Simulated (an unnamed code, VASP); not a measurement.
# In2Pt (Damiaoite): VASP beside the unnamed code

Aim: how closely do two programs agree when they are given the same cell, functional and k mesh? The cell is taken from a series of VASP runs on this material, whose earlier steps may have relaxed, scaled or displaced it; both programs get it as it stands.

Method: plane waves, with VASP 6.6.1 beside it; relaxation of cell and atoms at PBEsol, in the unnamed code.

**1. The starting structure**

It takes space group Fm-3m (No. 225, cubic). The conventional cell has a = 6.373 Å, b = 6.373 Å, c = 6.373 Å, α = 90.00°, β = 90.00°, γ = 90.00°. Pt has 8 In at 2.76 Å nearest. Nearest to In lie 4 Pt at 2.76 Å. Farther neighbours are not listed.

Coordinates:

```cif
data_structure
_symmetry_space_group_name_H-M 'Fm-3m'
_symmetry_Int_Tables_number 225
_cell_length_a 6.3732
_cell_length_b 6.3732
_cell_length_c 6.3732
_cell_angle_alpha 90.000
_cell_angle_beta 90.000
_cell_angle_gamma 90.000
_cell_volume 258.87
loop_
_atom_site_label
_atom_site_type_symbol
_atom_site_symmetry_multiplicity
_atom_site_Wyckoff_symbol
_atom_site_fract_x
_atom_site_fract_y
_atom_site_fract_z
_atom_site_occupancy
Pt1 Pt 4 a 0.00000 0.00000 0.00000 1
In1 In 8 c 0.25000 0.25000 0.75000 1
```

**2. VASP: relaxation of cell and atoms, PBEsol**

The relaxed volume is the usual yardstick between codes: its relative difference is about their pressure difference at one cell divided by the bulk modulus.

Lines of VASP's logs that name or quote its potential files are left out.

Contents of INCAR:

```
SYSTEM = In2Pt
PREC = Accurate
ENCUT = 450
EDIFF = 1E-06
NELM = 100
ISMEAR = 1
SIGMA = 0.15
LREAL = .FALSE.
ALGO = Normal
GGA = PS
NBANDS = 24
LASPH = .TRUE.
LORBIT = 11
LWAVE = .FALSE.
LCHARG = .FALSE.
KPAR = 4
IBRION = 2
NSW = 50
ISIF = 3
EDIFFG = -0.006
```

Contents of POSCAR:

```
In2Pt
1.0
    0.0000000000      3.1866154703      3.1866154703
    3.1866154703      0.0000000000      3.1866154703
    3.1866154703      3.1866154703      0.0000000000
Pt In
1 2
Direct
    0.0000000000      0.0000000000      0.0000000000
    0.7500000000      0.7500000000      0.7500000000
    0.2500000000      0.2500000000      0.2500000000
```

Contents of KPOINTS:

```
Automatic mesh
0
Gamma
10 10 10
0 0 0
```

Potentials, in the order of the species: Pt and In_d (PBE family, release 64).

Launch:

```
$ mpirun -np 4 vasp_std
```

Numbers of over 12 decimals in the logs are rounded to 6 here.

The log of the run:

```text
[banner, memory and clock lines left out]
running    4 mpi-ranks, on    1 nodes
 distrk:  each k-point on    1 cores,    4 groups
 distr:  one band on    1 cores,    1 groups

 POSCAR found type information on POSCAR PtIn
 POSCAR found :  2 types and       3 ions
|                                                                             |
|               ----> ADVICE to this user running VASP <----                  |
|                                                                             |
|     You enforced a specific xc type in the INCAR file but a different       |
|     [... a line on the potential file left out ...]
|     I HOPE YOU KNOW WHAT YOU ARE DOING!                                     |
|                                                                             |

 LDA part: xc-table for (Slater+PW92), standard interpolation
 POSCAR, INCAR and KPOINTS ok, starting setup
 FFT: planning ... GRIDC
 FFT: planning ... GRID_SOFT
 FFT: planning ... GRID
 WAVECAR not read
 entering main loop
       N       E                     dE             d eps       ncg     rms          rms(c)
DAV:   1     0.304925935568E+03    0.30493E+03   -0.16282E+04  2280   0.186E+03
DAV:   2     0.102575829604E+02   -0.29467E+03   -0.28393E+03  2360   0.427E+02
DAV:   3    -0.141058065636E+02   -0.24363E+02   -0.23984E+02  2760   0.140E+02
DAV:   4    -0.147718696184E+02   -0.66606E+00   -0.66514E+00  2680   0.242E+01
DAV:   5    -0.148066259434E+02   -0.34756E-01   -0.34755E-01  3456   0.468E+00    0.834E+00
DAV:   6    -0.144787485057E+02    0.32788E+00   -0.79715E-01  2624   0.965E+00    0.355E+00
DAV:   7    -0.144021163817E+02    0.76632E-01   -0.11157E-01  3200   0.522E+00    0.177E+00
DAV:   8    -0.143850259701E+02    0.17090E-01   -0.39698E-02  2920   0.160E+00    0.413E-01
DAV:   9    -0.143841273391E+02    0.89863E-03   -0.45120E-03  3032   0.994E-01    0.116E-01
DAV:  10    -0.143841759608E+02   -0.48622E-04   -0.23677E-04  3320   0.194E-01    0.431E-02
DAV:  11    -0.143841873708E+02   -0.11410E-04   -0.24672E-05  2544   0.426E-02    0.508E-03
DAV:  12    -0.143841892374E+02   -0.18666E-05   -0.20429E-06  2360   0.106E-02    0.389E-03
DAV:  13    -0.143841891434E+02    0.93956E-07   -0.34506E-07  1696   0.434E-03
   1 F= -.14384189E+02 E0= -.14384222E+02  d E =-.143842E+02
 curvature:   0.00 expect dE= 0.000E+00 dE for cont linesearch  0.000E+00
 trial: gam= 0.00000 g(F)=  0.373E-46 g(S)=  0.673E-07 ort = 0.000E+00 (trialstep = 0.100E+01)
 search vector abs. value=  0.674E-07
 reached required accuracy - stopping structural energy minimisation
```

OUTCAR, selected parts (step 2):

```text
ion  position               nearest neighbor table
   1  0.000  0.000  0.000-   2 2.76   2 2.76   2 2.76   2 2.76   3 2.76   3 2.76   3 2.76   3 2.76

  LATTYP: Found a face centered cubic cell.
 ALAT       =     6.3732309406

 Subroutine GETGRP returns: Found 48 space group operations
 (whereof 48 operations were pure point group operations)

The static configuration has the point symmetry O_h .

 Found     47 irreducible k-points:

   k-points           NKPTS =     47   k-points in BZ     NKDIM =     47   number of bands    NBANDS=     24

   dimension x,y,z NGX =    32 NGY =   32 NGZ =   32
   dimension x,y,z NGXF=    64 NGYF=   64 NGZF=   64

   ENCUT  =  450.0 eV  33.07 Ry    5.75 a.u.   7.79  7.79  7.79*2*pi/ulx,y,z

   NELECT =      36.0000    total number of electrons

 k-points in reciprocal lattice and weights: Automatic mesh
   0.00000000  0.00000000  0.00000000       0.001
   0.10000000  0.00000000  0.00000000       0.008
   0.20000000  0.00000000  0.00000000       0.008
   0.30000000  0.00000000  0.00000000       0.008
   0.40000000  0.00000000  0.00000000       0.008
   0.50000000  0.00000000  0.00000000       0.004
   0.10000000  0.10000000  0.00000000       0.006
   0.20000000  0.10000000  0.00000000       0.024
   0.30000000  0.10000000  0.00000000       0.024
[...]
-0.30000000  0.40000000  0.20000000       0.024
  -0.30000000  0.50000000  0.20000000       0.012

 average (electrostatic) potential at core
       1 -65.3888       2 -92.5126       3 -92.5126

 E-fermi :   8.3261

 k-point     1 :       0.0000    0.0000    0.0000
  band No.  band energies     occupation
    ...
     12       4.1282      2.00000
     13       4.1282      2.00000
     14       4.1282      2.00000
     15       5.5149      2.00000
     16       5.5149      2.00000
     17       9.3391     -0.00000
     18      12.7763      0.00000
     19      12.7763      0.00000
     20      12.7763      0.00000
     21      13.0809      0.00000
    ...

 k-point     2 :       0.1000    0.0000    0.0000
  band No.  band energies     occupation
    ...
     12       3.9666      2.00000
     13       4.1790      2.00000
     14       4.1790      2.00000
     15       5.4896      2.00000
     16       5.4896      2.00000
     17       9.3488     -0.00000
     18      11.1171     -0.00000
     19      12.0589      0.00000
     20      12.0589      0.00000
     21      13.5492      0.00000
    ...

 k-point     3 :       0.2000    0.0000    0.0000
  band No.  band energies     occupation
    ...
     12       3.5669      2.00000
     13       4.3087      2.00000
     14       4.3087      2.00000
     15       5.4382      2.00000
     16       5.4382      2.00000
     17       8.3844      0.39425
     18      10.5798     -0.00000
     19      11.2406     -0.00000
     20      11.2406     -0.00000
     21      13.1697      0.00000
    ...

  Total       -0.0011812     -0.0011812     -0.0011812     -0.0000000      0.0000000      0.0000000
  in kB       -0.0292426     -0.0292426     -0.0292426     -0.0000000      0.0000000      0.0000000
  external PRESSURE =      -0.0292426 kB  Pullay stress =       0.0000000 kB

  energy-cutoff  :      450.00
  volume of cell :       64.72
      direct lattice vectors                 reciprocal lattice vectors
     0.000000000  3.186615470  3.186615470    -0.156906287  0.156906287  0.156906287
     3.186615470  0.000000000  3.186615470     0.156906287 -0.156906287  0.156906287
     3.186615470  3.186615470  0.000000000     0.156906287  0.156906287 -0.156906287

 POSITION                                       TOTAL-FORCE (eV/Angst)
 -----------------------------------------------------------------------------------
      0.00000      0.00000      0.00000         0.000000      0.000000     -0.000000
      4.77992      4.77992      4.77992         0.000000      0.000000      0.000000
      1.59331      1.59331      1.59331        -0.000000     -0.000000     -0.000000
 -----------------------------------------------------------------------------------
    total drift:                               -0.000000     -0.000000      0.000000

  FREE ENERGIE OF THE ION-ELECTRON SYSTEM (eV)
  ---------------------------------------------------
  free  energy   TOTEN  =       -14.3841891434 eV

  energy  without entropy=      -14.3842868726  energy(sigma->0) =      -14.38422172

 reached required accuracy - stopping structural energy minimisation

 total charge
# of ion       s       p       d       tot
------------------------------------------
    1        0.722   0.520   8.187   9.428
    2        0.847   0.705   9.895  11.448
    3        0.847   0.705   9.895  11.448
--------------------------------------------------
tot          2.416   1.930  27.978  32.324

[... 3 further parts left out ...]
```

**3. The unnamed code: relaxation of cell and atoms, PBEsol**

The unnamed code runs on its default PAW (the set named soft_2) files.

The same cell, functional, mesh and smearing now go to the unnamed code, which takes its cutoff from its data sets.

Contents of input.yaml:

```yaml
crystal:
  lattice:
    - [0.0, 3.1866154703, 3.1866154703]
    - [3.1866154703, 0.0, 3.1866154703]
    - [3.1866154703, 3.1866154703, 0.0]
  atoms:
    - { symbol: Pt, position: [0.0, 0.0, 0.0] }
    - { symbol: In, position: [0.75, 0.75, 0.75] }
    - { symbol: In, position: [0.25, 0.25, 0.25] }
hamiltonian:
  xc: pbesol
  pseudopotentials: { kind: paw }
kpoints:
  mp_grid: { grid: [10, 10, 10] }
scf:
  occupations: { method: methfessel_paxton, width: 0.15 }
relax:
  f_tol: 0.01
  max_steps: 60
  cell: { stress_tol: 0.05 }
output:
  forces: true
  stress: true
  write_density: true
  write_potential: true
  elf: true
  volumetric_format: npy
```

Launch:

```
$ dft run input.yaml --threads 4 --pin off --max-ram 9216MiB --backend cpu --events-out ev --progress --plain --runs-dir out
```

The log of the run:

```text
Engine: dft, x86_64-unknown-linux-gnu
Pseudopotentials: kind: paw
Pseudopotential: Pt, paw, valence charge 18, recommended cutoff 420 eV (normal), Pt.paw
Pseudopotential: In, paw, valence charge 13, recommended cutoff 420 eV (normal), In.paw
Functional definition: PBEsol
  exchange = pbesol_x
  correlation = pbesol_c
Crystal: 3 atoms, lattice volume = 64.717 Å³
Basis set: ecut = 420 eV, 1243 PW (Γ), exchange–correlation on 64×64×64 points (8 copies of the dense FFT grid, shifted against one another)
Bands: 27, of which v1, the nominal top of the filled ones, is band 22 counted from 1 (21 counted from 0)
Symmetry: 48 space group operations
Space group: Fm-3m (ITA 225), of the structure as read, at distance tolerance 4.0e-5 Å
k-points: 47 of 1000
Non-local potential: Pt, projectors of the file, l = 0: 3, l = 1: 2, l = 2: 2, l = 3: 1
Non-local potential: In, projectors of the file, l = 0: 2, l = 1: 2, l = 2: 2, l = 3: 2
PAW form: soft (Blöchl's): semilocal exchange-correlation on the pseudo side does not see the compensation charge
PAW frozen core: Pt, regenerated for the run's functional, and the local potential with it (the file was generated under x = pbe(κ = 0.804, μ = 0.219515), c = pbe(β = 0.066725))
PAW frozen core: In, regenerated for the run's functional, and the local potential with it (the file was generated under x = pbe(κ = 0.804, μ = 0.219515), c = pbe(β = 0.066725))
PAW one-centre angular grid: Pt, 590 points (default); XC on 64 Gauss nodes
PAW one-centre angular grid: In, 590 points (default); XC on 64 Gauss nodes
Initial density: superposition of atomic densities (neutral atoms: chi_scale 0, normalization atom), corrected by the library's trained network
Initial wavefunctions: pseudopotential atomic-orbital guess
Functional: x = pbesol(κ = 0.804, μ = 0.123457), c = pbesol(β = 0.046)
SCF iter   1: F=—  HF=-23436.091044 eV  |F-HF|=—  |Δ(HF+E_count)|=         —  Δρ=4.79e-3  dr2=1.37e-2  ethr=1.77e-3  ⟨swp⟩=5.6  Hψ=5069  notcnv=0
preconditioner: auto → LDOS  [metal: Δε(μ)=0.087 eV  Ē_g=13.982 eV  σ=0.150 eV  W_gap=0.43  n_scr=14 (ndim 8)  ℏωp=27.7 eV  f_vac=0.035  D(μ)=1.12/eV (n_scr^D=8)  β→1.0]
SCF iter   2: F=—  HF=-23436.090460 eV  |F-HF|=—  |Δ(HF+E_count)|=   5.84e-4  S|Δr|=    0.00e0  Δρ=3.96e-3  dr2=8.37e-3  ethr=3.11e-5  ⟨swp⟩=2.0  Hψ=2482  notcnv=0
SCF iter   3: F=—  HF=-23436.087170 eV  |F-HF|=—  |Δ(HF+E_count)|=   3.29e-3  S|Δr|=    0.00e0  Δρ=2.27e-4  dr2=2.32e-5  ethr=1.90e-5  ⟨swp⟩=2.0  Hψ=2059  notcnv=0
SCF iter   4: F=—  HF=-23436.087169 eV  |F-HF|=—  |Δ(HF+E_count)|=   8.91e-7  S|Δr|=    0.00e0  Δρ=2.07e-5  dr2=2.70e-7  ethr=5.27e-8  ⟨swp⟩=2.0  Hψ=2081  notcnv=0
SCF iter   5: F=-23436.087169 eV  HF=-23436.087169 eV  |F-HF|=6.67e-9  |Δ(HF+E_count)|=   1.10e-7  S|Δr|=    0.00e0  Δρ=5.37e-6  dr2=1.59e-8  ethr=2.27e-10  ⟨swp⟩=8.2  Hψ=7749  notcnv=0
SCF 1 converged in 5 iterations: F = -23436.087169 eV  dr2 = 1.59e-8
  greatest PAW one-centre occupation: 1.000 electrons in one spin orbital (limit 2), on the Pt atom at site 0 (counted from 0), in its partial waves of l = 0
relax step   1: F+E_penalty+E_count = -23436.08716919 eV  Δ(F+E_penalty+E_count) = +0.000e0 eV  max|allowed force component| = 3.084e-17 eV/Å  Δτ_max = 0.0000 Å  P = -0.081 GPa  Ω = 64.717 Å³  (5 SCF iters, dr2 threshold 1.00e-7 eV, accepted)
[...]
relax step   2: F+E_penalty+E_count = -23436.08719986 eV  Δ(F+E_penalty+E_count) = -3.067e-5 eV  max|allowed force component| = 7.710e-17 eV/Å  Δτ_max = 0.0000 Å  P = +0.122 GPa  Ω = 64.596 Å³  energy of the carried Pulay correction = +4.629e-5 eV  (4 SCF iters, dr2 threshold 1.63e-8 eV, rejected (line search))
[...]
relax step   3: F+E_penalty+E_count = -23436.08719975 eV  Δ(F+E_penalty+E_count) = -3.056e-5 eV  max|allowed force component| = 1.141e-16 eV/Å  Δτ_max = 0.0000 Å  P = -0.000 GPa  Ω = 64.669 Å³  energy of the carried Pulay correction = +1.841e-5 eV  (6 SCF iters, accepted)
[...]
relax step   4: F+E_penalty+E_count = -23436.08716812 eV  Δ(F+E_penalty+E_count) = +3.163e-5 eV  max|allowed force component| = 1.295e-16 eV/Å  Δτ_max = 0.0000 Å  P = +0.000 GPa  Ω = 64.669 Å³  stress off target by 1.10e-4 GPa  SCF on the basis re-selected at this cell (its energy is not comparable with the rows above)  (3 SCF iters)
basis re-selected at this cell: Δ(F+E_penalty+E_count) = +3.163e-5 eV, ΔP = +0.000 GPa vs the last step (what re-selecting the basis moved, of the pressure what is left beyond the Pulay correction that the steps carried, after the strain that the cell walked since its last selection, with what the two solves' SCF thresholds leave and, on support functions, any second-order correction that the steps lacked; it is no m [...]
SCF converged after 3 iterations
Stability not checked: this state was not tested for a lower state beside it, because cold or Methfessel-Paxton smearing, or corrected tetrahedra, fill the levels in a way that the test cannot read (fill_not_monotonic; see scf.lower_state_search)
Free energy (F): -23436.087168 eV
Harris-Foulkes:  -23436.087168 eV  (|F-HF|=3.27e-11)
Internal energy: -23436.087325 eV  (E = F + TS)
E sigma→0 (E₀):  -23436.087207 eV
Entropy (-TS):   0.000157 eV (0.052 meV/atom)
Fermi energy:    13.364591 eV
--- Per-component energies (eV) ---
  E_band       = -270.369652
  E_kinetic    = 1128.361932
  E_local      = -4337.434252  (includes V_loc(G=0)·N_el)
  E_nonlocal   = 939.573122
  E_hartree    = 1701.447732
  E_xc         = -688.750727
  E_vxc        = -504.232747  (∫ρ·V_xc dr)
  E_paw        = -17485.978652  (= ΣΔE_a)
  E_vpaw       = -899.533254  (= ΣTr[D̂ρ^β])
  E_aug_tail   = 0.000228  (compensation charges beyond the density's cutoff)
  E_ewald      = -4694.065493
  E_core_change = 0.758786  (= ΣΔE_core)
  E_smearing   = 0.000157  (= −TS)
  E_closure    = -0.000000  (closes the sum)
  Σ components = -23436.087168   (vs F -23436.087168, Δ=0.00e0)
--- Forces (eV/Å), atoms counted from 1 ---
  atom   1  Pt     0.00000000    -0.00000000    -0.00000000
  atom   2  In     0.00000000     0.00000000     0.00000000
  atom   3  In    -0.00000000    -0.00000000    -0.00000000
  max |Σ_I F_I| component: 3.70e-17 eV/Å
--- Stress (GPa, compression-positive) ---
        0.000110       0.000000       0.000000
        0.000000       0.000110       0.000000
        0.000000      -0.000000       0.000110
  P = ⅓ Tr σ = 0.0001 GPa (0.001 kbar)
--- Band table (eV; the first three rows and the last of 47) ---
  k-point 0: bands = [... 18 lower, 10.5445, 10.5445, 14.3806, 17.8176, 17.8176, 17.8176, 18.1242, 18.1242, ... 1 higher]
  k-point 1: bands = [... 18 lower, 10.5192, 10.5192, 14.3904, 16.1589, 17.1001, 17.1001, 18.5967, 18.6307, ... 1 higher]
  k-point 2: bands = [... 18 lower, 10.4678, 10.4678, 13.4246, 15.6224, 16.2808, 16.2808, 18.2116, 18.6195, ... 1 higher]
  k-point 46: bands = [... 18 lower, 10.3379, 10.6223, 10.6845, 11.0864, 12.3212, 17.1466, 18.8255, 19.2157, ... 1 higher]
--- Relaxed structure (3 steps of the walk, 2 accepted, 1 SCFs on fresh bases) ---
  F+E_penalty+E_count = -23436.08716812 eV   max|allowed force component| = 1.295e-16 eV/Å   (the final SCF, on the basis selected at the relaxed cell)
  cell:  # Å, volume = 64.6689 Å³
    - [0, 3.185824, 3.185824]
    - [3.185824, 0, 3.185824]
    - [3.185824, 3.185824, 0]
  atoms:
    - { symbol: Pt, position: [0, 0, 0] }
    - { symbol: In, position: [0.750000, 0.750000, 0.750000] }
    - { symbol: In, position: [0.25, 0.25, 0.25] }
```

Elapsed: 2.3 s, on 4 threads of Intel Xeon 6975P-C (Granite Rapids), shared host; peak memory 0.51 GiB.

**4. Differences**

Known differences besides the potentials themselves: both relaxations stop at a tolerance, which leaves soft axes loose, and VASP keeps its plane-wave basis; the data sets hold 44 valence electrons in the unnamed code (default PAW (the set named soft_2) files) and 36 in VASP; the cutoff is 420 eV in the unnamed code and 450 eV in VASP; the unnamed code makes its cores anew for this functional, VASP keeps those of its PBE data sets; the unnamed code adds a Pulay correction to the stress that steers its cell, VASP none. Total energies have different zeros and are not compared.

The two programs side by side:

```csv
quantity,unnamed code,VASP,difference
volume (Å³),64.67,64.72,-0.07 %
"edge a after relaxation, in the typed setting (Å)",4.505,4.507,-0.03 %
```

The walks stopped with 0.00 GPa left in the unnamed code and 0.00 GPa in VASP; each walk ends within a tolerance, so the volume difference is uncertain by about these residues over the bulk modulus, most in soft cells.

**5. Results**

```
difference in volume (relaxation of cell and atoms, PBEsol) : -0.075 %
```

The difference in volume is -0.075 % (relaxation of cell and atoms, PBEsol), within the 1.2 % picked in this series as the mark of a large difference, as far as the stopping tolerances let one tell. How closely two codes agree says nothing of how well the functional describes the real material.

[Lines on the potential files, build, host, timing and source positions are cut from VASP's logs without a mark.]

[Logs are printed without paths, hosts, clocks, repeated set-up lines and the standing remarks that a program may print on its own settings, such as how far it seeks lower states.]

[Hosts, paths, dates, database ids (printed as entryN), source tags and the programs' standing remarks are cut or masked in the printed files.]
